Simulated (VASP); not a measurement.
# GaCuSe2: convergence with the k-mesh and smearing

A convergence test on GaCuSe2: the k-mesh and smearing. The series runs use PBEsol. The k-mesh tried: 2 2 2; 3 3 3; 4 4 4; 5 5 5; 7 7 7; 8 8 8; 10 10 10. The smearing tried: ISMEAR = -1, SIGMA = 0.01; ISMEAR = -1, SIGMA = 0.05; ISMEAR = -1, SIGMA = 0.1; ISMEAR = -1, SIGMA = 0.2; ISMEAR = -1, SIGMA = 0.5; ISMEAR = 2, SIGMA = 0.01; ISMEAR = 2, SIGMA = 0.05; ISMEAR = 2, SIGMA = 0.1; ISMEAR = 2, SIGMA = 0.2; ISMEAR = 2, SIGMA = 0.5; ISMEAR = -5. The start is a cell from a database of measured crystal structures.

Calculated with VASP 6.6.1; PBEsol; plane waves and PAW (Ga_d, Cu, Se).

## 1. Set-up

The structure is tetragonal, space group I-42d (No. 122). The conventional cell has a = 5.619 Å, b = 5.619 Å, c = 11.026 Å, α = 90.00°, β = 90.00°, γ = 90.00°. Ga has 4 Se at 2.42 Å nearest. Cu has 4 Se at 2.42 Å nearest. Nearest to Se lie 2 Ga at 2.42 Å and 2 Cu at 2.42 Å. Farther neighbours and most contacts between anions are not listed.

Structure file:

```cif
data_structure
_symmetry_space_group_name_H-M 'I-42d'
_symmetry_Int_Tables_number 122
_cell_length_a 5.6191
_cell_length_b 5.6191
_cell_length_c 11.0260
_cell_angle_alpha 90.000
_cell_angle_beta 90.000
_cell_angle_gamma 90.000
_cell_volume 348.14
loop_
_atom_site_label
_atom_site_type_symbol
_atom_site_symmetry_multiplicity
_atom_site_Wyckoff_symbol
_atom_site_fract_x
_atom_site_fract_y
_atom_site_fract_z
_atom_site_occupancy
Ga1 Ga 4 b 0.50000 0.50000 0.00000 1
Cu1 Cu 4 a 0.00000 0.00000 0.00000 1
Se1 Se 8 d 0.25062 0.25000 0.12500 1
```

## 2. K-mesh: 2 2 2

The sum over the zone converges with the mesh, fast for insulators and slowly for metals. PBEsol restores the gradient expansion of exchange and is tuned for the cells of solids.

File INCAR:

```
SYSTEM = GaCuSe2
PREC = Accurate
ENCUT = 400
EDIFF = 1E-06
NELM = 100
ISMEAR = -1
SIGMA = 0.05
LREAL = .FALSE.
ALGO = Normal
GGA = PS
NBANDS = 44
LASPH = .TRUE.
LORBIT = 11
LWAVE = .FALSE.
LCHARG = .FALSE.
NCORE = 8
ISIF = 2
```

File POSCAR:

```
GaCuSe2
1.0
   -2.8095500000      2.8095500000      5.5130000000
    2.8095500000     -2.8095500000      5.5130000000
    2.8095500000      2.8095500000     -5.5130000000
Ga Cu Se
2 2 4
Direct
    0.5000000000      0.5000000000      0.0000000000
    0.2500000000      0.7500000000      0.5000000000
    0.0000000000      0.0000000000      0.0000000000
    0.7500000000      0.2500000000      0.5000000000
    0.3750000000      0.3756200000      0.5006200000
    0.6243800000      0.1250000000      0.9993800000
    0.8750000000      0.8743800000      0.4993800000
    0.1256200000      0.6250000000      0.0006200000
```

File KPOINTS:

```
Automatic mesh
0
Gamma
2 2 2
0 0 0
```

Potentials, in the order of the species: Ga_d, Cu and Se (PBE family, release 64).

Run with:

```console
> mpirun -np 8 vasp_std
```

What it wrote:

```text
[banner, memory and clock lines left out]
running    8 mpi-ranks, on    1 nodes
 distrk:  each k-point on    8 cores,    1 groups
 distr:  one band on    8 cores,    1 groups

 POSCAR found type information on POSCAR GaCuSe
 POSCAR found :  3 types and       8 ions
|                                                                             |
|           W    W    AA    RRRRR   N    N  II  N    N   GGGG   !!!           |
|           W    W   A  A   R    R  NN   N  II  NN   N  G    G  !!!           |
|           W    W  A    A  R    R  N N  N  II  N N  N  G       !!!           |
|           W WW W  AAAAAA  RRRRR   N  N N  II  N  N N  G  GGG   !            |
|           WW  WW  A    A  R   R   N   NN  II  N   NN  G    G                |
|           W    W  A    A  R    R  N    N  II  N    N   GGGG   !!!           |
|                                                                             |
|     For optimal performance we recommend to set                             |
|       NCORE = 2 up to number-of-cores-per-socket                            |
|     NCORE specifies how many cores store one orbital (NPAR=cpu/NCORE).      |
|     This setting can greatly improve the performance of VASP for DFT.       |
|     The default, NCORE=1 might be grossly inefficient on modern             |
|     multi-core architectures or massively parallel machines. Do your        |
|     Unfortunately you need to use the default for GW and RPA                |
|     calculations (for HF NCORE is supported but not extensively tested      |
|     yet).                                                                   |
|                                                                             |

|                                                                             |
|               ----> ADVICE to this user running VASP <----                  |
|                                                                             |
|     You enforced a specific xc type in the INCAR file but a different       |
|     [... a line on the potential file left out ...]
|     I HOPE YOU KNOW WHAT YOU ARE DOING!                                     |
|                                                                             |

 LDA part: xc-table for (Slater+PW92), standard interpolation
 POSCAR, INCAR and KPOINTS ok, starting setup
 FFT: planning ... GRIDC
 FFT: planning ... GRID_SOFT
 FFT: planning ... GRID
 WAVECAR not read
 entering main loop
       N       E                     dE             d eps       ncg     rms          rms(c)
DAV:   1     0.648039520011E+03    0.64804E+03   -0.26796E+04   360   0.185E+03
DAV:   2     0.787376687204E+02   -0.56930E+03   -0.55129E+03   352   0.493E+02
DAV:   3    -0.272115421025E+02   -0.10595E+03   -0.10270E+03   436   0.193E+02
DAV:   4    -0.357156800104E+02   -0.85041E+01   -0.83689E+01   456   0.526E+01
DAV:   5    -0.361169781972E+02   -0.40130E+00   -0.39989E+00   492   0.117E+01    0.135E+01
DAV:   6    -0.367786626594E+02   -0.66168E+00   -0.45917E+01   472   0.100E+02    0.104E+01
DAV:   7    -0.340320693536E+02    0.27466E+01   -0.10313E+01   452   0.716E+01    0.388E+00
DAV:   8    -0.342400476868E+02   -0.20798E+00   -0.52768E+00   568   0.289E+01    0.398E+00
DAV:   9    -0.340934942959E+02    0.14655E+00   -0.16265E+00   508   0.182E+01    0.677E-01
DAV:  10    -0.340911768476E+02    0.23174E-02   -0.67266E-02   596   0.369E+00    0.250E-01
DAV:  11    -0.340922213137E+02   -0.10445E-02   -0.58180E-03   412   0.487E-01    0.939E-02
DAV:  12    -0.340922671877E+02   -0.45874E-04   -0.18352E-03   536   0.787E-01    0.754E-02
DAV:  13    -0.340921897895E+02    0.77398E-04   -0.49703E-04   524   0.410E-01    0.162E-02
DAV:  14    -0.340921974514E+02   -0.76619E-05   -0.50932E-05   404   0.318E-02    0.898E-03
DAV:  15    -0.340921964563E+02    0.99504E-06   -0.67059E-06   452   0.273E-02
   1 F= -.34092196E+02 E0= -.34086198E+02  d E =-.119964E-01
```

Run time: 4.6 s. Hardware: 8 MPI ranks of Intel Xeon 6975P-C (Granite Rapids), shared host; peak memory 1.1 GiB.

Lines that name or quote the potential files are left out of all logs, and their timing lines are given in words.

OUTCAR, selected parts (step 2):

```text
ion  position               nearest neighbor table
   1  0.500  0.500  0.000-   7 2.42   8 2.42   5 2.42   6 2.42
   2  0.250  0.750  0.500-   5 2.42   6 2.42   8 2.42   7 2.42
   3  0.000  0.000  0.000-   6 2.42   8 2.42   7 2.42   5 2.42
   4  0.750  0.250  0.500-   5 2.42   7 2.42   6 2.42   8 2.42
   5  0.375  0.376  0.501-   2 2.42   1 2.42   4 2.42   3 2.42
   6  0.624  0.125  0.999-   2 2.42   1 2.42   4 2.42   3 2.42
   7  0.875  0.874  0.499-   1 2.42   2 2.42   3 2.42   4 2.42
   8  0.126  0.625  0.001-   1 2.42   2 2.42   3 2.42   4 2.42

  LATTYP: Found a body centered tetragonal cell.
 ALAT       =     5.6191000000
 C/A-ratio  =     1.9622359453

 Subroutine GETGRP returns: Found  8 space group operations
 (whereof  4 operations were pure point group operations)

The static configuration has the point symmetry S_4 .
 The point group associated with its full space group is D_2d.

 Found      4 irreducible k-points:

   k-points           NKPTS =      4   k-points in BZ     NKDIM =      4   number of bands    NBANDS=     44

   dimension x,y,z NGX =    48 NGY =   48 NGZ =   48
   dimension x,y,z NGXF=    96 NGYF=   96 NGZF=   96

   ENCUT  =  400.0 eV  29.40 Ry    5.42 a.u.  11.08 11.08 11.08*2*pi/ulx,y,z

   NELECT =      72.0000    total number of electrons

 k-points in reciprocal lattice and weights: Automatic mesh
   0.00000000  0.00000000  0.00000000       0.125
   0.50000000  0.00000000  0.00000000       0.500
   0.50000000  0.50000000  0.00000000       0.250
   0.50000000  0.50000000  0.50000000       0.125

 average (electrostatic) potential at core
       1 -66.7853       2 -66.7853       3 -66.3180       4 -66.3180       5 -54.6007
       6 -54.6007       7 -54.6007       8 -54.6007

 E-fermi :   3.9903

 k-point     1 :       0.0000    0.0000    0.0000
  band No.  band energies     occupation
    ...
     32       2.2151      2.00000
     33       2.3195      2.00000
     34       3.7688      1.97643
     35       3.7688      1.97643
     36       3.8972      1.73106
     37       4.0739      0.31613
     38       5.7040      0.00000
     39       6.1289      0.00000
     40       7.8477      0.00000
     41       7.8477      0.00000
    ...

 k-point     2 :       0.5000    0.0000    0.0000
  band No.  band energies     occupation
    ...
     32       2.4920      2.00000
     33       2.5307      2.00000
     34       2.6359      2.00000
     35       2.7671      2.00000
     36       3.3226      2.00000
     37       6.0904      0.00000
     38       6.4683      0.00000
     39       7.0654      0.00000
     40       7.9871      0.00000
     41       8.0013      0.00000
    ...

 k-point     3 :       0.5000    0.5000    0.0000
  band No.  band energies     occupation
    ...
     32       2.5236      2.00000
     33       3.0608      2.00000
     34       3.0608      2.00000
     35       3.3849      1.99999
     36       3.3849      1.99999
     37       5.0447      0.00000
     38       5.0447      0.00000
     39       7.1693      0.00000
     40       7.1693      0.00000
     41       8.5405      0.00000
    ...

  Total       -0.5970990     -0.5970990     -0.7511755      0.0000000      0.0000000      0.0000000
  in kB       -5.4958567     -5.4958567     -6.9140173      0.0000000      0.0000000      0.0000000
  external PRESSURE =      -5.9685769 kB  Pullay stress =       0.0000000 kB

  energy-cutoff  :      400.00
  volume of cell :      174.07
      direct lattice vectors                 reciprocal lattice vectors
    -2.809550000  2.809550000  5.513000000     0.000000000  0.177964443  0.090694722
     2.809550000 -2.809550000  5.513000000     0.177964443  0.000000000  0.090694722
     2.809550000  2.809550000 -5.513000000     0.177964443  0.177964443  0.000000000

 POSITION                                       TOTAL-FORCE (eV/Angst)
 -----------------------------------------------------------------------------------
      0.00000      0.00000      5.51300         0.000000     -0.000000      0.000000
      2.80955     -0.00000      2.75650         0.000000     -0.000000     -0.000000
      0.00000      0.00000      0.00000         0.000000     -0.000000      0.000000
     -0.00000      2.80955      2.75650         0.000000     -0.000000      0.000000
      1.40826      1.40478      1.37825        -0.365529     -0.000000      0.000000
      1.40477      4.21084     -1.37825         0.000000      0.365529      0.000000
      1.40129      1.40477      6.89125         0.365529      0.000000      0.000000
      1.40478     -1.40129      4.13475         0.000000     -0.365529      0.000000
 -----------------------------------------------------------------------------------
    total drift:                               -0.000006     -0.000006     -0.000008

  FREE ENERGIE OF THE ION-ELECTRON SYSTEM (eV)
  ---------------------------------------------------
  free  energy   TOTEN  =       -34.0921964563 eV

  energy  without entropy=      -34.0802000424  energy(sigma->0) =      -34.08619825

 total charge
# of ion       s       p       d       tot
------------------------------------------
    1        0.866   0.748  10.028  11.642
    2        0.866   0.748  10.028  11.642
    3        0.362   0.340   9.270   9.973
    4        0.362   0.340   9.270   9.973
    5        1.440   2.391   0.049   3.880
    6        1.440   2.391   0.049   3.880
    7        1.440   2.391   0.049   3.880
    8        1.440   2.391   0.049   3.880
--------------------------------------------------
tot          8.218  11.738  38.792  58.748

[... 1 further part left out ...]
```

The gap is read on the k-mesh alone, so it is an upper bound where the band edges lie off the mesh. Spin-orbit coupling is off here; it would split degenerate levels, and it lifts a valence top of Se p states by about 0.1 eV. The PAW data sets were made with PBE, which is usual practice but a small mismatch for other functionals.

This step gave:

| Item | Value |
| --- | --- |
| SCF cycles | 15 |
| electrons | 72 |
| bands | 44 |
| irreducible k-points | 4 |
| symmetry operations | 8 |
| free energy (TOTEN) | -34.09 eV |
| energy at zero smearing | -34.09 eV |
| Fermi energy | 3.990 eV |
| pressure | -0.5969 GPa |
| metallic | no |
| valence top at k | 0, 0, 0 |
| conduction bottom at k | 0, 0, 0 |
| least direct gap at k | 0, 0, 0 |
| gap on the k-mesh | 0.1767 eV |
| least direct gap on the k-mesh | 0.1767 eV |

The series starts at -4.2608 eV an atom and -0.60 GPa, after 15 cycles in 4.6 s.

## 3. K-mesh: 3 3 3

INCAR: that of step 2 with these lines changed.

```diff
@@ -15,3 +15,4 @@
 LCHARG = .FALSE.
-NCORE = 8
+KPAR = 2
+NCORE = 4
 ISIF = 2
```

POSCAR is that of step 2.

File KPOINTS:

```
Automatic mesh
0
Gamma
3 3 3
0 0 0
```

Run with:

```console
> mpirun -np 8 vasp_std
```

What it wrote:

```text
[banner, memory and clock lines left out]
running    8 mpi-ranks, on    1 nodes
[...]
[... a notice as in an earlier step ...]

 LDA part: xc-table for (Slater+PW92), standard interpolation
 POSCAR, INCAR and KPOINTS ok, starting setup
[...]
entering main loop
       N       E                     dE             d eps       ncg     rms          rms(c)
DAV:   1     0.656604034655E+03    0.65660E+03   -0.26788E+04   536   0.183E+03
DAV:   2     0.787720139176E+02   -0.57783E+03   -0.55983E+03   544   0.507E+02
DAV:   3    -0.277119551716E+02   -0.10648E+03   -0.10359E+03   644   0.191E+02
DAV:   4    -0.359630287546E+02   -0.82511E+01   -0.81358E+01   712   0.523E+01
[...]
DAV:  13    -0.343162127877E+02   -0.14802E-05   -0.18700E-04   728   0.245E-01    0.137E-02
DAV:  14    -0.343162130077E+02   -0.22007E-06   -0.32531E-05   732   0.889E-02    0.266E-03
DAV:  15    -0.343162132551E+02   -0.24733E-06   -0.29239E-06   496   0.118E-02
   1 F= -.34316213E+02 E0= -.34314423E+02  d E =-.358042E-02
```

Elapsed: 6.8 s, on 8 MPI ranks; peak memory 1.5 GiB; 40 s of CPU time.

Parts of OUTCAR (step 3):

```text
  Total       -0.8731728     -0.8731728     -0.6761229      0.0000000      0.0000000      0.0000000
  in kB       -8.0369133     -8.0369133     -6.2232139      0.0000000      0.0000000      0.0000000
  external PRESSURE =      -7.4323468 kB  Pullay stress =       0.0000000 kB

 POSITION                                       TOTAL-FORCE (eV/Angst)
 -----------------------------------------------------------------------------------
      0.00000      0.00000      5.51300        -0.000000      0.000000      0.000000
      2.80955     -0.00000      2.75650        -0.000000      0.000000      0.000000
      0.00000      0.00000      0.00000        -0.000000      0.000000      0.000000
     -0.00000      2.80955      2.75650        -0.000000      0.000000     -0.000000
      1.40826      1.40478      1.37825        -0.394559      0.000000     -0.000000
      1.40477      4.21084     -1.37825        -0.000000      0.394559      0.000000
      1.40129      1.40477      6.89125         0.394559      0.000000      0.000000
      1.40478     -1.40129      4.13475         0.000000     -0.394559     -0.000000
 -----------------------------------------------------------------------------------
    total drift:                               -0.000006     -0.000006     -0.000007

  FREE ENERGIE OF THE ION-ELECTRON SYSTEM (eV)
  ---------------------------------------------------
  free  energy   TOTEN  =       -34.3162132551 eV

  energy  without entropy=      -34.3126328385  energy(sigma->0) =      -34.31442305

[... 1 part as in an earlier step ...]

[... 2 further parts left out ...]
[key lines of the parts left out:]
E-fermi :   3.9848
```

Against the run before the energy moves by -28.53 meV an atom and the pressure by -0.15 GPa, after 15 cycles in 6.8 s.

## 4. K-mesh: 4 4 4

INCAR: that of step 3 with these lines changed.

```diff
@@ -15,4 +15,3 @@
 LCHARG = .FALSE.
-KPAR = 2
-NCORE = 4
+KPAR = 8
 ISIF = 2
```

POSCAR is that of step 3.

File KPOINTS:

```
Automatic mesh
0
Gamma
4 4 4
0 0 0
```

Run with:

```console
> mpirun -np 8 vasp_std
```

What it wrote:

```text
[banner, memory and clock lines left out]
running    8 mpi-ranks, on    1 nodes
[...]
[... a notice as in an earlier step ...]

 [... a notice as in an earlier step ...]

 LDA part: xc-table for (Slater+PW92), standard interpolation
 POSCAR, INCAR and KPOINTS ok, starting setup
[...]
entering main loop
       N       E                     dE             d eps       ncg     rms          rms(c)
DAV:   1     0.653905254511E+03    0.65391E+03   -0.26935E+04  1160   0.181E+03
DAV:   2     0.811460670029E+02   -0.57276E+03   -0.55530E+03  1168   0.493E+02
DAV:   3    -0.276195584416E+02   -0.10877E+03   -0.10576E+03  1448   0.192E+02
DAV:   4    -0.359528483635E+02   -0.83333E+01   -0.82340E+01  1568   0.529E+01
[...]
DAV:  13    -0.343514843920E+02   -0.14870E-04   -0.17625E-04  1632   0.197E-01    0.165E-02
DAV:  14    -0.343514829070E+02    0.14851E-05   -0.55905E-05  1536   0.140E-01    0.548E-03
DAV:  15    -0.343514826300E+02    0.27693E-06   -0.61045E-06  1240   0.390E-02
   1 F= -.34351483E+02 E0= -.34350678E+02  d E =-.160959E-02
```

It took 18 s on 8 MPI ranks; peak memory 2.8 GiB.

OUTCAR, selected parts (step 4):

```text
  Total       -0.9198180     -0.9198180     -0.6799489      0.0000000      0.0000000      0.0000000
  in kB       -8.4662479     -8.4662479     -6.2584296      0.0000000      0.0000000      0.0000000
  external PRESSURE =      -7.7303085 kB  Pullay stress =       0.0000000 kB

 POSITION                                       TOTAL-FORCE (eV/Angst)
 -----------------------------------------------------------------------------------
      0.00000      0.00000      5.51300        -0.000000      0.000000     -0.000000
      2.80955     -0.00000      2.75650        -0.000000      0.000000     -0.000000
      0.00000      0.00000      0.00000        -0.000000      0.000000      0.000000
     -0.00000      2.80955      2.75650        -0.000000      0.000000      0.000000
      1.40826      1.40478      1.37825        -0.407263      0.000000      0.000000
      1.40477      4.21084     -1.37825        -0.000000      0.407263     -0.000000
      1.40129      1.40477      6.89125         0.407263      0.000000     -0.000000
      1.40478     -1.40129      4.13475        -0.000000     -0.407263      0.000000
 -----------------------------------------------------------------------------------
    total drift:                               -0.000006     -0.000006     -0.000008

  FREE ENERGIE OF THE ION-ELECTRON SYSTEM (eV)
  ---------------------------------------------------
  free  energy   TOTEN  =       -34.3514826300 eV

  energy  without entropy=      -34.3498730414  energy(sigma->0) =      -34.35067784

[... 1 part as in an earlier step ...]

[... 2 further parts left out ...]
[key lines of the parts left out:]
E-fermi :   3.9840
```

Against the run before the energy moves by -4.53 meV an atom and the pressure by -0.03 GPa, after 15 cycles in 18 s.

(Part 1 of 4 ends here.)

[Lines on the potential files, build, host, timing and source positions are cut from VASP's logs without a mark.]

[Logs are printed without paths, hosts, clocks, repeated set-up lines and the standing remarks that a program may print on its own settings, such as how far it seeks lower states.]

[Hosts, paths, dates, database ids (printed as entryN), source tags and the programs' standing remarks are cut or masked in the printed files.]

[A measured line is paired with the nearest computed mode of its activity, which favours agreement.]

[In band tables of VASP the shares of atoms and orbitals are scaled to a sum of 1 inside the atoms' spheres.]
